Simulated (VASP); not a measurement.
# CoSi2: a series over U, part 2 of 3

What does DFT+U do to CoSi2? The start is a cell from a database of measured crystal structures.

VASP 6.6.1, plane waves and PAW; the level of theory is named at each step.

Still holding for the runs below: The k-mesh is coarse for a metal. A U on the itinerant d states of such a compound is hard to justify; it moves the bands at the Fermi level.

So far. Step 3 (Series over U, start order AFM, U 0): The run ends at a pressure of -8.50 GPa, with forces up to 0.049 eV/Å. Step 4 (Series over U, start order fm, U 3): Energy at zero smearing: -38.52428 eV.

The database entry behind the starting cell differs from later determinations by our own check (0.1 to 0.3 % short, probably kX units), so it need not match the best structure at ambient conditions.

## (5) Series over U, start order AFM, U 3

This step: LDA, DFT+U (Co d 3 eV), spin-polarised from an antiferromagnetic start; plane waves and PAW (Co, Si) (VASP 6.6.1).

File INCAR:

```
SYSTEM = CoSi2
PREC = Accurate
ENCUT = 350
EDIFF = 1E-06
NELM = 150
ISMEAR = 0
SIGMA = 0.05
LREAL = .FALSE.
ALGO = Normal
GGA = CA
NBANDS = 26
ISPIN = 2
MAGMOM = 2 -2 0 0 0 0
LDAU = .TRUE.
LDAUTYPE = 2
LDAUL = 2 -1
LDAUU = 3 0
LDAUJ = 0 0
LDAUPRINT = 1
LASPH = .TRUE.
LMAXMIX = 4
LORBIT = 11
LWAVE = .FALSE.
LCHARG = .FALSE.
AMIX = 0.2
BMIX = 1E-04
AMIX_MAG = 0.8
BMIX_MAG = 1E-04
NEDOS = 1200
```

File POSCAR:

```
CoSi2
1.0
    0.0000000000      2.6780000000      2.6780000000
    5.3560000000      0.0000000000      5.3560000000
    2.6780000000      2.6780000000      0.0000000000
Co Si
2 4
Direct
    0.0000000000      0.0000000000      0.0000000000
    0.0000000000      0.5000000000      0.0000000000
    0.7500000000      0.3750000000      0.7500000000
    0.7500000000      0.8750000000      0.7500000000
    0.2500000000      0.1250000000      0.2500000000
    0.2500000000      0.6250000000      0.2500000000
```

File KPOINTS:

```
Automatic mesh
0
Gamma
6 6 6
0 0 0
```

The projector-augmented-wave data sets are Co and Si (LDA family, release 64).

Launch:

```bash
$ mpirun -np 1 vasp_std
```

Log:

```text
[... set-up lines as in an earlier step ...]
 entering main loop
       N       E                     dE             d eps       ncg     rms          rms(c)
DAV:   1     0.156175155393E+03    0.15618E+03   -0.10822E+04  3336   0.966E+02
DAV:   2    -0.285513189883E+02   -0.18473E+03   -0.17328E+03  3380   0.245E+02
DAV:   3    -0.393745376991E+02   -0.10823E+02   -0.10450E+02  4288   0.711E+01
DAV:   4    -0.396723925785E+02   -0.29785E+00   -0.29656E+00  4268   0.117E+01
[...]
DAV:  15    -0.385251891358E+02   -0.23035E-04   -0.31526E-05  5386   0.802E-02    0.215E-02
DAV:  16    -0.385251942351E+02   -0.50993E-05   -0.19970E-05  5036   0.104E-01    0.780E-03
DAV:  17    -0.385251942325E+02    0.26002E-08   -0.60245E-06  3868   0.222E-02
   1 F= -.38525194E+02 E0= -.38524279E+02  d E =-.183003E-02  mag=    -0.0000
```

It took 41 s on 1 MPI rank of AMD EPYC 9R45, shared host; peak memory 0.16 GiB.

OUTCAR, selected parts (step 5):

```text
  Total       -5.7575031     -5.7575031     -5.7575031     -0.0052612     -0.0052612      0.0052612
  in kB     -120.0751262   -120.0751262   -120.0751262     -0.1097240     -0.1097240      0.1097240
  external PRESSURE =    -120.0751262 kB  Pullay stress =       0.0000000 kB

 POSITION                                       TOTAL-FORCE (eV/Angst)
 -----------------------------------------------------------------------------------
      0.00000      0.00000      0.00000        -0.000000     -0.000000     -0.000000
      2.67800      0.00000      2.67800         0.000000     -0.000000     -0.000000
      4.01700      4.01700      4.01700        -0.026996      0.026996     -0.026996
      6.69500      4.01700      6.69500        -0.026996      0.026996     -0.026996
      1.33900      1.33900      1.33900         0.026996     -0.026996      0.026996
      4.01700      1.33900      4.01700         0.026996     -0.026996      0.026996
 -----------------------------------------------------------------------------------
    total drift:                               -0.000000     -0.000000      0.000000

  FREE ENERGIE OF THE ION-ELECTRON SYSTEM (eV)
  ---------------------------------------------------
  free  energy   TOTEN  =       -38.5251942325 eV

  energy  without entropy=      -38.5233641988  energy(sigma->0) =      -38.52427922

[... 3 parts as in an earlier step ...]

[... 1 further part left out ...]
[key lines of the parts left out:]
E-fermi :   9.8771
```

Energy at zero smearing: -38.52428 eV.

The run ends at a pressure of -12.01 GPa, with forces up to 0.047 eV/Å.

## (6) Series over U, start order fm, U 4

This step: LDA, DFT+U (Co d 4 eV), spin-polarised from a ferromagnetic start; plane waves and PAW (Co, Si) (VASP 6.6.1).

Edit INCAR of step 5 so:

```diff
@@ -12,3 +12,3 @@
 ISPIN = 2
-MAGMOM = 2 -2 0 0 0 0
+MAGMOM = 2 2 0 0 0 0
 LDAU = .TRUE.
@@ -16,3 +16,3 @@
 LDAUL = 2 -1
-LDAUU = 3 0
+LDAUU = 4 0
 LDAUJ = 0 0
```

POSCAR is that of step 5.

KPOINTS is that of step 5.

Launch:

```bash
$ mpirun -np 1 vasp_std
```

Log:

```text
[... set-up lines as in an earlier step ...]
 entering main loop
       N       E                     dE             d eps       ncg     rms          rms(c)
DAV:   1     0.157746338966E+03    0.15775E+03   -0.10922E+04  3328   0.970E+02
DAV:   2    -0.265051761477E+02   -0.18425E+03   -0.17322E+03  3386   0.244E+02
DAV:   3    -0.372086428520E+02   -0.10703E+02   -0.10354E+02  4258   0.712E+01
DAV:   4    -0.374970203198E+02   -0.28838E+00   -0.28712E+00  4214   0.114E+01
[...]
DAV:  15    -0.368363862471E+02   -0.11176E-03   -0.18776E-04  5040   0.202E-01    0.246E-02
DAV:  16    -0.368363921467E+02   -0.58997E-05   -0.29275E-05  3732   0.427E-02    0.104E-02
DAV:  17    -0.368363922288E+02   -0.82102E-07   -0.98893E-07  2026   0.137E-02
   1 F= -.36836392E+02 E0= -.36835342E+02  d E =-.210029E-02  mag=     0.0018
```

It took 39 s on 1 MPI rank; peak memory 0.16 GiB.

From OUTCAR (step 6):

```text
  Total       -6.3797470     -6.3797470     -6.3797470     -0.0560687     -0.0560687      0.0560687
  in kB     -133.0522832   -133.0522832   -133.0522832     -1.1693362     -1.1693362      1.1693362
  external PRESSURE =    -133.0522832 kB  Pullay stress =       0.0000000 kB

 POSITION                                       TOTAL-FORCE (eV/Angst)
 -----------------------------------------------------------------------------------
      0.00000      0.00000      0.00000         0.000000      0.000000      0.000000
      2.67800      0.00000      2.67800         0.000000      0.000000      0.000000
      4.01700      4.01700      4.01700        -0.022251      0.022251     -0.022251
      6.69500      4.01700      6.69500        -0.022251      0.022251     -0.022251
      1.33900      1.33900      1.33900         0.022251     -0.022251      0.022251
      4.01700      1.33900      4.01700         0.022251     -0.022251      0.022251
 -----------------------------------------------------------------------------------
    total drift:                               -0.000000     -0.000000      0.000000

  FREE ENERGIE OF THE ION-ELECTRON SYSTEM (eV)
  ---------------------------------------------------
  free  energy   TOTEN  =       -36.8363922288 eV

  energy  without entropy=      -36.8342919371  energy(sigma->0) =      -36.83534208

 magnetization (x)
# of ion       s       p       d       tot
------------------------------------------
    1        0.000   0.000  -0.000  -0.000
    2        0.000   0.000  -0.000  -0.000
    3        0.000   0.000   0.000   0.000
    4        0.000   0.000   0.000   0.000
    5        0.000   0.000   0.000   0.000
    6        0.000   0.000   0.000   0.000
--------------------------------------------------
tot          0.000   0.000  -0.000  -0.000

[... 2 parts as in an earlier step ...]

[... 1 further part left out ...]
[key lines of the parts left out:]
E-fermi :   9.8230
```

Energy at zero smearing: -36.83534 eV.

The run ends at a pressure of -13.31 GPa, with forces up to 0.039 eV/Å.

## (7) Series over U, start order AFM, U 4

This step: LDA, DFT+U (Co d 4 eV), spin-polarised from an antiferromagnetic start; plane waves and PAW (Co, Si) (VASP 6.6.1).

Edit INCAR of step 6 so:

```diff
@@ -12,3 +12,3 @@
 ISPIN = 2
-MAGMOM = 2 2 0 0 0 0
+MAGMOM = 2 -2 0 0 0 0
 LDAU = .TRUE.
```

POSCAR is that of step 6.

KPOINTS is that of step 6.

Launch:

```bash
$ mpirun -np 1 vasp_std
```

Log:

```text
[... set-up lines as in an earlier step ...]
 entering main loop
       N       E                     dE             d eps       ncg     rms          rms(c)
DAV:   1     0.157863237129E+03    0.15786E+03   -0.10854E+04  3336   0.967E+02
DAV:   2    -0.266139149542E+02   -0.18448E+03   -0.17323E+03  3394   0.245E+02
DAV:   3    -0.374333334077E+02   -0.10819E+02   -0.10461E+02  4262   0.719E+01
DAV:   4    -0.377248446996E+02   -0.29151E+00   -0.29031E+00  4244   0.115E+01
[...]
DAV:  16    -0.368363894470E+02   -0.14533E-04   -0.33544E-05  5106   0.154E-01    0.110E-02
DAV:  17    -0.368363921283E+02   -0.26813E-05   -0.14718E-05  5072   0.425E-02    0.612E-03
DAV:  18    -0.368363921159E+02    0.12381E-07   -0.58269E-07  1898   0.177E-02
   1 F= -.36836392E+02 E0= -.36835342E+02  d E =-.210030E-02  mag=    -0.0000
```

It took 42 s on 1 MPI rank; peak memory 0.16 GiB.

From OUTCAR (step 7):

```text
  Total       -6.3644440     -6.3644440     -6.3644440     -0.0565544     -0.0565544      0.0565544
  in kB     -132.7331318   -132.7331318   -132.7331318     -1.1794661     -1.1794661      1.1794661
  external PRESSURE =    -132.7331318 kB  Pullay stress =       0.0000000 kB

 POSITION                                       TOTAL-FORCE (eV/Angst)
 -----------------------------------------------------------------------------------
      0.00000      0.00000      0.00000        -0.000000     -0.000000     -0.000000
      2.67800      0.00000      2.67800        -0.000000     -0.000000     -0.000000
      4.01700      4.01700      4.01700        -0.022251      0.022251     -0.022251
      6.69500      4.01700      6.69500        -0.022251      0.022251     -0.022251
      1.33900      1.33900      1.33900         0.022251     -0.022251      0.022251
      4.01700      1.33900      4.01700         0.022251     -0.022251      0.022251
 -----------------------------------------------------------------------------------
    total drift:                               -0.000000     -0.000000      0.000000

  FREE ENERGIE OF THE ION-ELECTRON SYSTEM (eV)
  ---------------------------------------------------
  free  energy   TOTEN  =       -36.8363921159 eV

  energy  without entropy=      -36.8342918203  energy(sigma->0) =      -36.83534197

[... 3 parts as in an earlier step ...]

[... 1 further part left out ...]
[key lines of the parts left out:]
E-fermi :   9.8230
```

Energy at zero smearing: -36.83534 eV.

The run ends at a pressure of -13.27 GPa, with forces up to 0.039 eV/Å.

## (8) Series over U, start order fm, U 4 (run 2)

This step: LDA, DFT+U (Co d 4 eV), spin-polarised from a ferromagnetic start; plane waves and PAW (Co, Si) (VASP 6.6.1).

Edit INCAR of step 7 so:

```diff
@@ -12,8 +12,8 @@
 ISPIN = 2
-MAGMOM = 2 -2 0 0 0 0
+MAGMOM = 2 2 0 0 0 0
 LDAU = .TRUE.
-LDAUTYPE = 2
+LDAUTYPE = 1
 LDAUL = 2 -1
 LDAUU = 4 0
-LDAUJ = 0 0
+LDAUJ = 0.5 0
 LDAUPRINT = 1
```

POSCAR is that of step 7.

KPOINTS is that of step 7.

Launch:

```bash
$ mpirun -np 1 vasp_std
```

Log:

```text
[... set-up lines as in an earlier step ...]
 entering main loop
       N       E                     dE             d eps       ncg     rms          rms(c)
DAV:   1     0.156940551326E+03    0.15694E+03   -0.10905E+04  3328   0.969E+02
DAV:   2    -0.275166490309E+02   -0.18446E+03   -0.17324E+03  3380   0.245E+02
DAV:   3    -0.381936559335E+02   -0.10677E+02   -0.10320E+02  4266   0.708E+01
DAV:   4    -0.384864002976E+02   -0.29274E+00   -0.29142E+00  4214   0.115E+01
[...]
DAV:  14    -0.376768360827E+02   -0.77354E-04   -0.82175E-05  4952   0.873E-02    0.453E-02
DAV:  15    -0.376768676507E+02   -0.31568E-04   -0.50559E-05  4648   0.959E-02    0.153E-02
DAV:  16    -0.376768671921E+02    0.45866E-06   -0.81134E-06  3250   0.235E-02
   1 F= -.37676867E+02 E0= -.37675849E+02  d E =-.203645E-02  mag=     0.0001
```

The job ended after 40 s (1 MPI rank; peak memory 0.16 GiB).

Parts of OUTCAR (step 8):

```text
  Total       -6.0529568     -6.0529568     -6.0529568     -0.0247973     -0.0247973      0.0247973
  in kB     -126.2369375   -126.2369375   -126.2369375     -0.5171575     -0.5171575      0.5171575
  external PRESSURE =    -126.2369375 kB  Pullay stress =       0.0000000 kB

 POSITION                                       TOTAL-FORCE (eV/Angst)
 -----------------------------------------------------------------------------------
      0.00000      0.00000      0.00000         0.000000      0.000000     -0.000000
      2.67800      0.00000      2.67800         0.000000      0.000000     -0.000000
      4.01700      4.01700      4.01700        -0.025063      0.025063     -0.025063
      6.69500      4.01700      6.69500        -0.025063      0.025063     -0.025063
      1.33900      1.33900      1.33900         0.025063     -0.025063      0.025063
      4.01700      1.33900      4.01700         0.025063     -0.025063      0.025063
 -----------------------------------------------------------------------------------
    total drift:                               -0.000000     -0.000000      0.000000

  FREE ENERGIE OF THE ION-ELECTRON SYSTEM (eV)
  ---------------------------------------------------
  free  energy   TOTEN  =       -37.6768671921 eV

  energy  without entropy=      -37.6748307467  energy(sigma->0) =      -37.67584897

 magnetization (x)
# of ion       s       p       d       tot
------------------------------------------
    1        0.000   0.000   0.000   0.000
    2        0.000   0.000   0.000   0.000
    3       -0.000   0.000   0.000  -0.000
    4       -0.000   0.000   0.000  -0.000
    5       -0.000   0.000   0.000  -0.000
    6       -0.000   0.000   0.000  -0.000
--------------------------------------------------
tot         -0.000   0.000   0.000   0.000

[... 2 parts as in an earlier step ...]

[... 1 further part left out ...]
[key lines of the parts left out:]
E-fermi :   9.8491
```

Energy at zero smearing: -37.67585 eV.

The run ends at a pressure of -12.62 GPa, with forces up to 0.043 eV/Å.

## (9) Series over U, start order AFM, U 4 (run 2)

This step: LDA, DFT+U (Co d 4 eV), spin-polarised from an antiferromagnetic start; plane waves and PAW (Co, Si) (VASP 6.6.1).

Edit INCAR of step 8 so:

```diff
@@ -12,3 +12,3 @@
 ISPIN = 2
-MAGMOM = 2 2 0 0 0 0
+MAGMOM = 2 -2 0 0 0 0
 LDAU = .TRUE.
```

POSCAR is that of step 8.

KPOINTS is that of step 8.

Launch:

```bash
$ mpirun -np 1 vasp_std
```

Log:

```text
[... set-up lines as in an earlier step ...]
 entering main loop
       N       E                     dE             d eps       ncg     rms          rms(c)
DAV:   1     0.157026750008E+03    0.15703E+03   -0.10838E+04  3336   0.967E+02
DAV:   2    -0.275411881015E+02   -0.18457E+03   -0.17324E+03  3378   0.245E+02
DAV:   3    -0.383943260003E+02   -0.10853E+02   -0.10485E+02  4298   0.716E+01
DAV:   4    -0.386898996991E+02   -0.29557E+00   -0.29435E+00  4260   0.116E+01
[...]
DAV:  16    -0.376768645917E+02   -0.10376E-04   -0.29943E-05  5274   0.131E-01    0.996E-03
DAV:  17    -0.376768662731E+02   -0.16813E-05   -0.10866E-05  4960   0.382E-02    0.518E-03
DAV:  18    -0.376768660520E+02    0.22111E-06   -0.47082E-07  1924   0.154E-02
   1 F= -.37676866E+02 E0= -.37675848E+02  d E =-.203568E-02  mag=     0.0000
```

Wall time 46 s (1 MPI rank); peak memory 0.16 GiB.

Parts of OUTCAR (step 9):

```text
  Total       -6.0617726     -6.0617726     -6.0617726     -0.0253194     -0.0253194      0.0253194
  in kB     -126.4207930   -126.4207930   -126.4207930     -0.5280458     -0.5280458      0.5280458
  external PRESSURE =    -126.4207930 kB  Pullay stress =       0.0000000 kB

 POSITION                                       TOTAL-FORCE (eV/Angst)
 -----------------------------------------------------------------------------------
      0.00000      0.00000      0.00000         0.000000      0.000000      0.000000
      2.67800      0.00000      2.67800         0.000000      0.000000      0.000000
      4.01700      4.01700      4.01700        -0.025079      0.025079     -0.025079
      6.69500      4.01700      6.69500        -0.025079      0.025079     -0.025079
      1.33900      1.33900      1.33900         0.025079     -0.025079      0.025079
      4.01700      1.33900      4.01700         0.025079     -0.025079      0.025079
 -----------------------------------------------------------------------------------
    total drift:                               -0.000000     -0.000000      0.000000

  FREE ENERGIE OF THE ION-ELECTRON SYSTEM (eV)
  ---------------------------------------------------
  free  energy   TOTEN  =       -37.6768660520 eV

  energy  without entropy=      -37.6748303737  energy(sigma->0) =      -37.67584821

[... 3 parts as in an earlier step ...]

[... 1 further part left out ...]
[key lines of the parts left out:]
E-fermi :   9.8491
```

Energy at zero smearing: -37.67585 eV.

The run ends at a pressure of -12.64 GPa, with forces up to 0.043 eV/Å.

(Continued in part 3 of 3.)

[Lines on the potential files, build, host, timing and source positions are cut from VASP's logs without a mark.]

[Logs are printed without paths, hosts, clocks, repeated set-up lines and the standing remarks that a program may print on its own settings, such as how far it seeks lower states.]

[Hosts, paths, dates, database ids (printed as entryN), source tags and the programs' standing remarks are cut or masked in the printed files.]

[Runs that stopped without an error message from VASP are left out.]

[In band tables of VASP the shares of atoms and orbitals are scaled to a sum of 1 inside the atoms' spheres.]
